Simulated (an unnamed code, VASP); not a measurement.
# Cross-check of CaS between VASP and the unnamed code, part 2 of 2

Wanted: the spread between two codes on one cell, functional and k mesh.  The cell comes out of the VASP series on this material, whose earlier steps may have relaxed, scaled or displaced it; both programs get it as it stands.

VASP 6.6.1 and the unnamed code.

So far. Step 3 (VASP: band structure, PBE): The run ends at a pressure of 0.96 GPa. Step 5 (unnamed code: single point, PBE): The run ends at a pressure of 0.80 GPa.

## 6. VASP: single point, PBE

Level of this step: PBE; plane waves and PAW (Ca_sv, S) (VASP).

The same cell, functional, mesh and smearing now go to VASP, with its own data sets and cutoff.

The input, INCAR:

```
SYSTEM = CaS
PREC = Accurate
ENCUT = 400
EDIFF = 1E-08
NELM = 100
ISMEAR = 0
SIGMA = 0.02
LREAL = .FALSE.
ALGO = Normal
GGA = PE
NBANDS = 14
LORBIT = 11
LWAVE = .FALSE.
LCHARG = .FALSE.
KPAR = 4
```

The input, POSCAR:

```
CaS
1.0
    0.0000000000      2.8430000000      2.8430000000
    2.8430000000      0.0000000000      2.8430000000
    2.8430000000      2.8430000000      0.0000000000
Ca S
1 1
Direct
    0.0000000000      0.0000000000      0.0000000000
    0.5000000000      0.5000000000      0.5000000000
```

The input, KPOINTS:

```
Automatic mesh
0
Gamma
8 8 8
0 0 0
```

The input, KPOINTS_OPT:

```
points round the band edges
26
Reciprocal
  0.0000000000   0.0000000000   0.0000000000 1
  0.5000000000   0.5000000000   0.0000000000 1
 -0.0000000000  -0.0036198200  -0.0036198200 1
  0.0000000000   0.0036198200   0.0036198200 1
 -0.0036198200   0.0000000000  -0.0036198200 1
  0.0036198200   0.0000000000   0.0036198200 1
 -0.0036198200  -0.0036198200   0.0000000000 1
  0.0036198200   0.0036198200   0.0000000000 1
 -0.0000000000  -0.0135743251  -0.0135743251 1
  0.0000000000   0.0135743251   0.0135743251 1
 -0.0135743251   0.0000000000  -0.0135743251 1
  0.0135743251   0.0000000000   0.0135743251 1
 -0.0135743251  -0.0135743251   0.0000000000 1
  0.0135743251   0.0135743251   0.0000000000 1
  0.5000000000   0.4963801800  -0.0036198200 1
  0.5000000000   0.5036198200   0.0036198200 1
  0.4963801800   0.5000000000  -0.0036198200 1
  0.5036198200   0.5000000000   0.0036198200 1
  0.4963801800   0.4963801800   0.0000000000 1
  0.5036198200   0.5036198200   0.0000000000 1
  0.5000000000   0.4864256749  -0.0135743251 1
  0.5000000000   0.5135743251   0.0135743251 1
  0.4864256749   0.5000000000  -0.0135743251 1
  0.5135743251   0.5000000000   0.0135743251 1
  0.4864256749   0.4864256749   0.0000000000 1
  0.5135743251   0.5135743251   0.0000000000 1
```

PAW data sets: Ca_sv and S (PBE family, release 64).

The run is started by

```
$ mpirun -np 4 vasp_std
```

Numbers of over 12 decimals in the logs are rounded to 6 here.

The log of the run:

```text
[... set-up lines as in an earlier step ...]
 entering main loop
       N       E                     dE             d eps       ncg     rms          rms(c)
DAV:   1     0.995708469733E+02    0.99571E+02   -0.67938E+03   812   0.888E+02
DAV:   2    -0.588655815284E+01   -0.10546E+03   -0.99497E+02  1024   0.238E+02
DAV:   3    -0.104168988089E+02   -0.45303E+01   -0.44955E+01  1076   0.488E+01
DAV:   4    -0.106161711654E+02   -0.19927E+00   -0.19915E+00  1196   0.910E+00
[...]
DAV:  14    -0.103622592518E+02    0.44994E-07   -0.20170E-08   980   0.112E-03    0.148E-03
DAV:  15    -0.103622592896E+02   -0.37750E-07   -0.94272E-09   554   0.670E-04    0.391E-04
DAV:  16    -0.103622592990E+02   -0.93880E-08   -0.93123E-10   454   0.244E-04
   1 F= -.10362259E+02 E0= -.10362259E+02  d E =-.743218E-63
 Start KPOINTS_OPT (optional k-point list driver)
k-point batch [1-26\26]
       N       E                     dE             ncg
DAV:   1    -0.184365080797E+04   -0.87726E+04      728
DAV:   2    -0.456919938405E+04   -0.27255E+04      968
DAV:   3    -0.466571122220E+04   -0.96512E+02      878
DAV:   4    -0.466942610471E+04   -0.37149E+01     1066
DAV:   5    -0.466946181127E+04   -0.35707E-01      832
DAV:   6    -0.466946227109E+04   -0.45982E-03     1054
DAV:   7    -0.466946227386E+04   -0.27620E-05      856
DAV:   8    -0.466946227392E+04   -0.60469E-07      914
DAV:   9    -0.466946227392E+04   -0.25138E-08      598
```

OUTCAR, selected parts (step 6):

```text
  Total        0.2776339      0.2776339      0.2776339      0.0000000      0.0000000      0.0000000
  in kB        9.6788215      9.6788215      9.6788215      0.0000000      0.0000000      0.0000000
  external PRESSURE =       9.6788215 kB  Pullay stress =       0.0000000 kB

 POSITION                                       TOTAL-FORCE (eV/Angst)
 -----------------------------------------------------------------------------------
      0.00000      0.00000      0.00000        -0.000000      0.000000      0.000000
      2.84300      2.84300      2.84300         0.000000     -0.000000     -0.000000
 -----------------------------------------------------------------------------------
    total drift:                                0.000000      0.000000      0.000000

  FREE ENERGIE OF THE ION-ELECTRON SYSTEM (eV)
  ---------------------------------------------------
  free  energy   TOTEN  =       -10.3622592990 eV

  energy  without entropy=      -10.3622592990  energy(sigma->0) =      -10.36225930

[... 1 part as in an earlier step ...]

[... 2 further parts left out ...]
[key lines of the parts left out:]
E-fermi :   2.9956
```

The gap is read on the k-mesh alone, so it is an upper bound where the band edges lie off the mesh.

## 7. Differences

The two programs side by side:

| quantity | unnamed code | VASP | difference |
| --- | --- | --- | --- |
| pressure (GPa) | 0.80 | 0.97 | -0.17 |
| gap on the k mesh (eV) | 2.352 | 2.345 | +0.006 |

## 8. What moves the difference

An all-electron run, which needs no data sets, serves as referee.

| run | difference in gap on the k mesh (eV) |
| --- | --- |
| as above | 0.0063 |
| unnamed code's all-electron LAPW method | 0.0067 |

The further unnamed-code run took 2.3 s on 2 threads of Intel Xeon Platinum 8488C (Sapphire Rapids), shared host.

## 9. The unnamed code: band structure, PBE, spin-orbit coupling

Levels along a path test the potential and the projectors away from the mesh points.

The cell comes out of the VASP series on this material, whose earlier steps may have relaxed, scaled or displaced it; both programs get it as it stands.

The input, input.yaml:

```yaml
crystal:
  lattice:
    - [0.0, 2.843, 2.843]
    - [2.843, 0.0, 2.843]
    - [2.843, 2.843, 0.0]
  atoms:
    - { symbol: Ca, position: [0.0, 0.0, 0.0] }
    - { symbol: S, position: [0.5, 0.5, 0.5] }
hamiltonian:
  xc: pbe
  pseudopotentials: { kind: paw_fr }
magnetization:
  noncollinear: true
  spin_orbit: true
kpoints:
  mp_grid: { grid: [8, 8, 8] }
  band_path:
    path:
      - [0.0, 0.0, 0.0]
      - [0.16667, 0.0, 0.16667]
      - [0.33333, 0.0, 0.33333]
      - [0.5, 0.0, 0.5]
      - [0.5, 0.08333, 0.58333]
      - [0.5, 0.18333, 0.68333]
      - [0.5, 0.25, 0.75]
      - [0.45, 0.3, 0.75]
      - [0.40833, 0.34167, 0.75]
      - [0.35, 0.35, 0.7]
      - [0.225, 0.225, 0.45]
      - [0.075, 0.075, 0.15]
      - [0.03333, 0.03333, 0.03333]
      - [0.23333, 0.23333, 0.23333]
      - [0.4, 0.4, 0.4]
      - [0.51667, 0.46667, 0.51667]
      - [0.55833, 0.38333, 0.55833]
      - [0.60833, 0.28333, 0.60833]
      - [0.60833, 0.25, 0.64167]
      - [0.55833, 0.25, 0.69167]
      - [0.51667, 0.25, 0.73333]
      - [0.5, 0.3, 0.7]
      - [0.5, 0.38333, 0.61667]
      - [0.5, 0.48333, 0.51667]
      - [0.475, 0.475, 0.55]
      - [0.425, 0.425, 0.65]
      - [0.38333, 0.38333, 0.73333]
      - [0.59167, 0.18333, 0.59167]
      - [0.55, 0.1, 0.55]
      - [0.5, 0.0, 0.5]
    npoints: 1
scf:
  occupations: { method: gaussian, width: 0.02 }
  n_extra_bands: 14
output:
  forces: true
  stress: true
  eigenvalues: true
```

The run is started by

```
$ dft run input.yaml --threads 2 --pin off --max-ram 4608MiB --backend cpu --events-out ev --progress --plain --runs-dir out
```

The log of the run:

```text
[...]
non-collinear run that drives no moment, with spin-orbit: no starting moment large enough to seed its density (crystal.atoms[].spin), no starting occupations that ask for one, no magnetisation constraint and no magnetic field, so the semilocal B_xc is pinned to zero
Crystal: 2 atoms, lattice volume = 45.958 Å³
[...]
k-point 1: bands = [... 12 lower, 5.7666, 5.7666, 5.8206, 5.8206, 10.1803, 10.1803, 10.4093, 10.4093, ... 10 higher]
  k-point 2: bands = [... 12 lower, 5.3227, 5.3227, 5.3720, 5.3720, 10.3070, 10.3070, 10.9916, 10.9916, ... 10 higher]
  k-point 28: bands = [... 12 lower, 4.2410, 4.2410, 4.4666, 4.4666, 10.8403, 10.8403, 10.8545, 10.8545, ... 10 higher]
[key lines of the parts left out:]
SCF converged after 8 iterations
Magnetization: |M| = 0.0000 μB,  M = (+0.0000, +0.0000, +0.0000) μB
Free energy (F): -2723.303506 eV
Fermi energy:    7.209275 eV
P = ⅓ Tr σ = 0.7953 GPa (7.953 kbar)
```

It took 3.7 s on 2 threads of Intel Xeon Platinum 8488C (Sapphire Rapids), shared host; peak memory 0.44 GiB.

## 10. VASP: band structure, PBE, spin-orbit coupling

The same cell, functional, mesh and smearing now go to VASP, with its own data sets and cutoff.

The input, INCAR:

```
SYSTEM = CaS
PREC = Accurate
ENCUT = 400
EDIFF = 1E-06
NELM = 100
ISMEAR = 0
SIGMA = 0.02
LREAL = .FALSE.
ALGO = Normal
GGA = PE
LNONCOLLINEAR = .TRUE.
MAGMOM = 0 0 0 0 0 0
NBANDS = 28
GGA_COMPAT = .FALSE.
LASPH = .TRUE.
LSORBIT = .TRUE.
LORBIT = 11
LWAVE = .FALSE.
LCHARG = .FALSE.
KPAR = 4
ISIF = 2
```

POSCAR is that of step 6.

KPOINTS is that of step 6.

The input, KPOINTS_OPT:

```
Line mode
16
Line-mode
Reciprocal
  0.00000000   0.00000000   0.00000000 GAMMA
  0.50000000   0.00000000   0.50000000 X

  0.50000000   0.00000000   0.50000000 X
  0.50000000   0.25000000   0.75000000 W

  0.50000000   0.25000000   0.75000000 W
  0.37500000   0.37500000   0.75000000 K

  0.37500000   0.37500000   0.75000000 K
  0.00000000   0.00000000   0.00000000 GAMMA

  0.00000000   0.00000000   0.00000000 GAMMA
  0.50000000   0.50000000   0.50000000 L

  0.50000000   0.50000000   0.50000000 L
  0.62500000   0.25000000   0.62500000 U

  0.62500000   0.25000000   0.62500000 U
  0.50000000   0.25000000   0.75000000 W

  0.50000000   0.25000000   0.75000000 W
  0.50000000   0.50000000   0.50000000 L

  0.50000000   0.50000000   0.50000000 L
  0.37500000   0.37500000   0.75000000 K

  0.62500000   0.25000000   0.62500000 U
  0.50000000   0.00000000   0.50000000 X
```

The run is started by

```
$ mpirun -np 4 vasp_ncl
```

The log of the run:

```text
[... set-up lines as in an earlier step ...]
 entering main loop
       N       E                     dE             d eps       ncg     rms          rms(c)
DAV:   1     0.118693570624E+03    0.11869E+03   -0.64962E+03  1624   0.889E+02
DAV:   2    -0.254323540220E+01   -0.12124E+03   -0.11525E+03  1824   0.272E+02
DAV:   3    -0.102699461852E+02   -0.77267E+01   -0.76544E+01  2600   0.611E+01
DAV:   4    -0.106154878679E+02   -0.34554E+00   -0.34353E+00  2412   0.104E+01
[...]
DAV:  11    -0.103661158351E+02   -0.16292E-03   -0.13656E-04  1860   0.765E-02    0.156E-02
DAV:  12    -0.103661291189E+02   -0.13284E-04   -0.24917E-05  1868   0.440E-02    0.209E-02
DAV:  13    -0.103661296783E+02   -0.55945E-06   -0.12053E-06  1772   0.834E-03
   1 F= -.10366130E+02 E0= -.10366130E+02  d E =-.297272E-48  mag=     0.0000    -0.0000     0.0000
 Start KPOINTS_OPT (optional k-point list driver)
k-point batch [1-29\160]
       N       E                     dE             ncg
DAV:   1    -0.167341406528E+04   -0.11721E+05     1632
DAV:   2    -0.512079019869E+04   -0.34474E+04     1916
DAV:   3    -0.532295912545E+04   -0.20217E+03     2464
DAV:   4    -0.533104445032E+04   -0.80853E+01     2296
DAV:   5    -0.533121521431E+04   -0.17076E+00     2216
DAV:   6    -0.533121648048E+04   -0.12662E-02     2196
DAV:   7    -0.533121650388E+04   -0.23404E-04     2248
DAV:   8    -0.533121650439E+04   -0.50275E-06     1580
[...]
k-point batch [146-160\160]
       N       E                     dE             ncg
DAV:   1     0.550338321041E+04   -0.83107E+04      848
DAV:   2     0.380959694384E+04   -0.16938E+04      956
DAV:   3     0.370952610189E+04   -0.10007E+03     1288
DAV:   4     0.370625286051E+04   -0.32732E+01     1180
DAV:   5     0.370618396443E+04   -0.68896E-01     1148
DAV:   6     0.370618344183E+04   -0.52260E-03     1112
DAV:   7     0.370618343147E+04   -0.10361E-04     1164
DAV:   8     0.370618343116E+04   -0.30905E-06      828
```

Parts of OUTCAR (step 10):

```text
  Total        0.2779381      0.2779381      0.2779381      0.0000000      0.0000000      0.0000000
  in kB        9.6894257      9.6894257      9.6894257      0.0000000      0.0000000      0.0000000
  external PRESSURE =       9.6894257 kB  Pullay stress =       0.0000000 kB

 POSITION                                       TOTAL-FORCE (eV/Angst)
 -----------------------------------------------------------------------------------
      0.00000      0.00000      0.00000        -0.000000      0.000000     -0.000000
      2.84300      2.84300      2.84300         0.000000     -0.000000      0.000000
 -----------------------------------------------------------------------------------
    total drift:                                0.000000      0.000000      0.000000

  FREE ENERGIE OF THE ION-ELECTRON SYSTEM (eV)
  ---------------------------------------------------
  free  energy   TOTEN  =       -10.3661296783 eV

  energy  without entropy=      -10.3661296783  energy(sigma->0) =      -10.36612968

 magnetization (x)
# of ion       s       p       d       tot
------------------------------------------
    1        0.000  -0.000  -0.000  -0.000
    2       -0.000   0.000   0.000  -0.000
--------------------------------------------------
tot         -0.000  -0.000  -0.000  -0.000

 magnetization (y)
# of ion       s       p       d       tot
------------------------------------------
    1        0.000   0.000   0.000   0.000
    2       -0.000   0.000   0.000  -0.000
--------------------------------------------------
tot         -0.000   0.000   0.000  -0.000

 magnetization (z)
# of ion       s       p       d       tot
------------------------------------------
    1        0.000  -0.000   0.000   0.000
    2        0.000   0.000   0.000   0.000
--------------------------------------------------
tot          0.000  -0.000   0.000   0.000

[... 1 part as in an earlier step ...]

[... 2 further parts left out ...]
[key lines of the parts left out:]
E-fermi :   2.9950
```

The run ends at a pressure of 0.97 GPa.

## 11. Differences

What differs besides the data sets and the points named for the pairs above, as far as they apply: spin-orbit coupling enters by fully relativistic files in the unnamed code and inside the spheres in VASP. Total energies have different zeros and are not compared.

Compared:

| quantity | unnamed code | VASP | difference |
| --- | --- | --- | --- |
| pressure (GPa) | 0.80 | 0.97 | -0.17 |
| gap over the path points (eV) | 2.320 | 2.315 | +0.006 |

Levels at points of the path, from each program's valence-band top (eV; 6 filled, then empty):

| k (reciprocal lattice) | unnamed code | VASP |
| --- | --- | --- |
| 0.000 0.000 0.000 | -0.09 -0.09 0.00 0.00 0.00 0.00 4.13 4.13 4.13 4.13 4.14 4.14 | -0.09 -0.09 0.00 0.00 0.00 0.00 4.13 4.13 4.13 4.13 4.14 4.14 |
| 0.167 0.000 0.167 | -1.35 -1.35 -0.38 -0.38 -0.32 -0.32 3.54 3.54 4.76 4.76 4.92 4.92 | -1.35 -1.35 -0.38 -0.38 -0.32 -0.32 3.54 3.54 4.75 4.75 4.92 4.92 |
| 0.333 0.000 0.333 | -2.31 -2.31 -0.75 -0.75 -0.69 -0.69 2.67 2.67 5.34 5.34 5.66 5.66 | -2.31 -2.31 -0.75 -0.75 -0.69 -0.69 2.67 2.67 5.35 5.35 5.66 5.66 |
| 0.500 0.000 0.500 | -2.32 -2.32 -0.87 -0.87 -0.81 -0.81 2.32 2.32 5.57 5.57 6.01 6.01 | -2.32 -2.32 -0.87 -0.87 -0.81 -0.81 2.31 2.31 5.58 5.58 6.01 6.01 |
| 0.500 0.083 0.583 | -2.26 -2.26 -1.07 -1.07 -1.01 -1.01 2.71 2.71 5.72 5.72 6.42 6.42 | -2.26 -2.26 -1.07 -1.07 -1.02 -1.02 2.70 2.70 5.72 5.72 6.42 6.42 |
| 0.500 0.183 0.683 | -2.05 -2.05 -1.53 -1.53 -1.47 -1.47 3.86 3.86 5.69 5.69 5.91 5.91 | -2.05 -2.05 -1.53 -1.53 -1.47 -1.47 3.86 3.86 5.69 5.69 5.92 5.92 |
| 0.500 0.250 0.750 | -1.83 -1.83 -1.81 -1.81 -1.58 -1.58 4.79 4.79 4.80 4.80 5.97 5.97 | -1.83 -1.83 -1.81 -1.81 -1.59 -1.59 4.79 4.79 4.81 4.81 5.98 5.98 |
| 0.450 0.300 0.750 | -1.98 -1.98 -1.83 -1.83 -1.35 -1.35 4.13 4.13 5.50 5.50 6.08 6.08 | -1.98 -1.98 -1.83 -1.83 -1.35 -1.35 4.13 4.13 5.50 5.50 6.09 6.09 |
| 0.408 0.342 0.750 | -2.06 -2.06 -1.89 -1.89 -1.12 -1.12 3.75 3.75 6.01 6.01 6.31 6.31 | -2.06 -2.06 -1.89 -1.89 -1.12 -1.12 3.75 3.75 6.02 6.02 6.32 6.32 |
| 0.350 0.350 0.700 | -2.15 -2.15 -1.97 -1.97 -1.11 -1.11 4.09 4.09 6.08 6.08 6.25 6.25 | -2.15 -2.15 -1.97 -1.97 -1.11 -1.11 4.09 4.09 6.08 6.08 6.26 6.26 |

Among the levels compared (up to four filled and three empty ones at each point), filled levels agree within 6 meV and empty ones within 11 meV.

## 12. Looking for the cause

An all-electron run, which needs no data sets, serves as referee.

| run | difference in gap over the path points (eV) |
| --- | --- |
| as above | 0.0058 |
| unnamed code's all-electron LAPW method | 0.0065 |

The further unnamed-code run took 21 s on 2 threads of Intel Xeon Platinum 8488C (Sapphire Rapids), shared host.

## 13. Outcome

| Item | Value |
| --- | --- |
| difference in gap over the path points (band structure, PBE) | 0.0062 eV |
| difference in gap on the k mesh (single point, PBE) | 0.0063 eV |
| difference in gap over the path points (band structure, PBE, spin-orbit coupling) | 0.0058 eV |

In words: The difference in gap on the k mesh is 0.0063 eV (single point, PBE), within the 0.08 eV picked in this series as the mark of a large difference. For single point, PBE: no further run halves the difference in gap on the k mesh; only the unnamed code's side was varied. The all-electron run, which needs no data set, lies 0.0067 eV from VASP and 4.3e-4 eV from the unnamed code's PAW result, so it sides with the unnamed code. For band structure, PBE, spin-orbit coupling: no further run halves the difference in gap over the path points; only the unnamed code's side was varied. The all-electron run, which needs no data set, lies 0.0065 eV from VASP and 7.0e-4 eV from the unnamed code's PAW result, so it sides with the unnamed code. 2 further runs on this material are not shown. How closely two codes agree says nothing of how well the functional describes the real material.

[Lines on the potential files, build, host, timing and source positions are cut from VASP's logs without a mark.]

[Logs are printed without paths, hosts, clocks, repeated set-up lines and the standing remarks that a program may print on its own settings, such as how far it seeks lower states.]

[Hosts, paths, dates, database ids (printed as entryN), source tags and the programs' standing remarks are cut or masked in the printed files.]
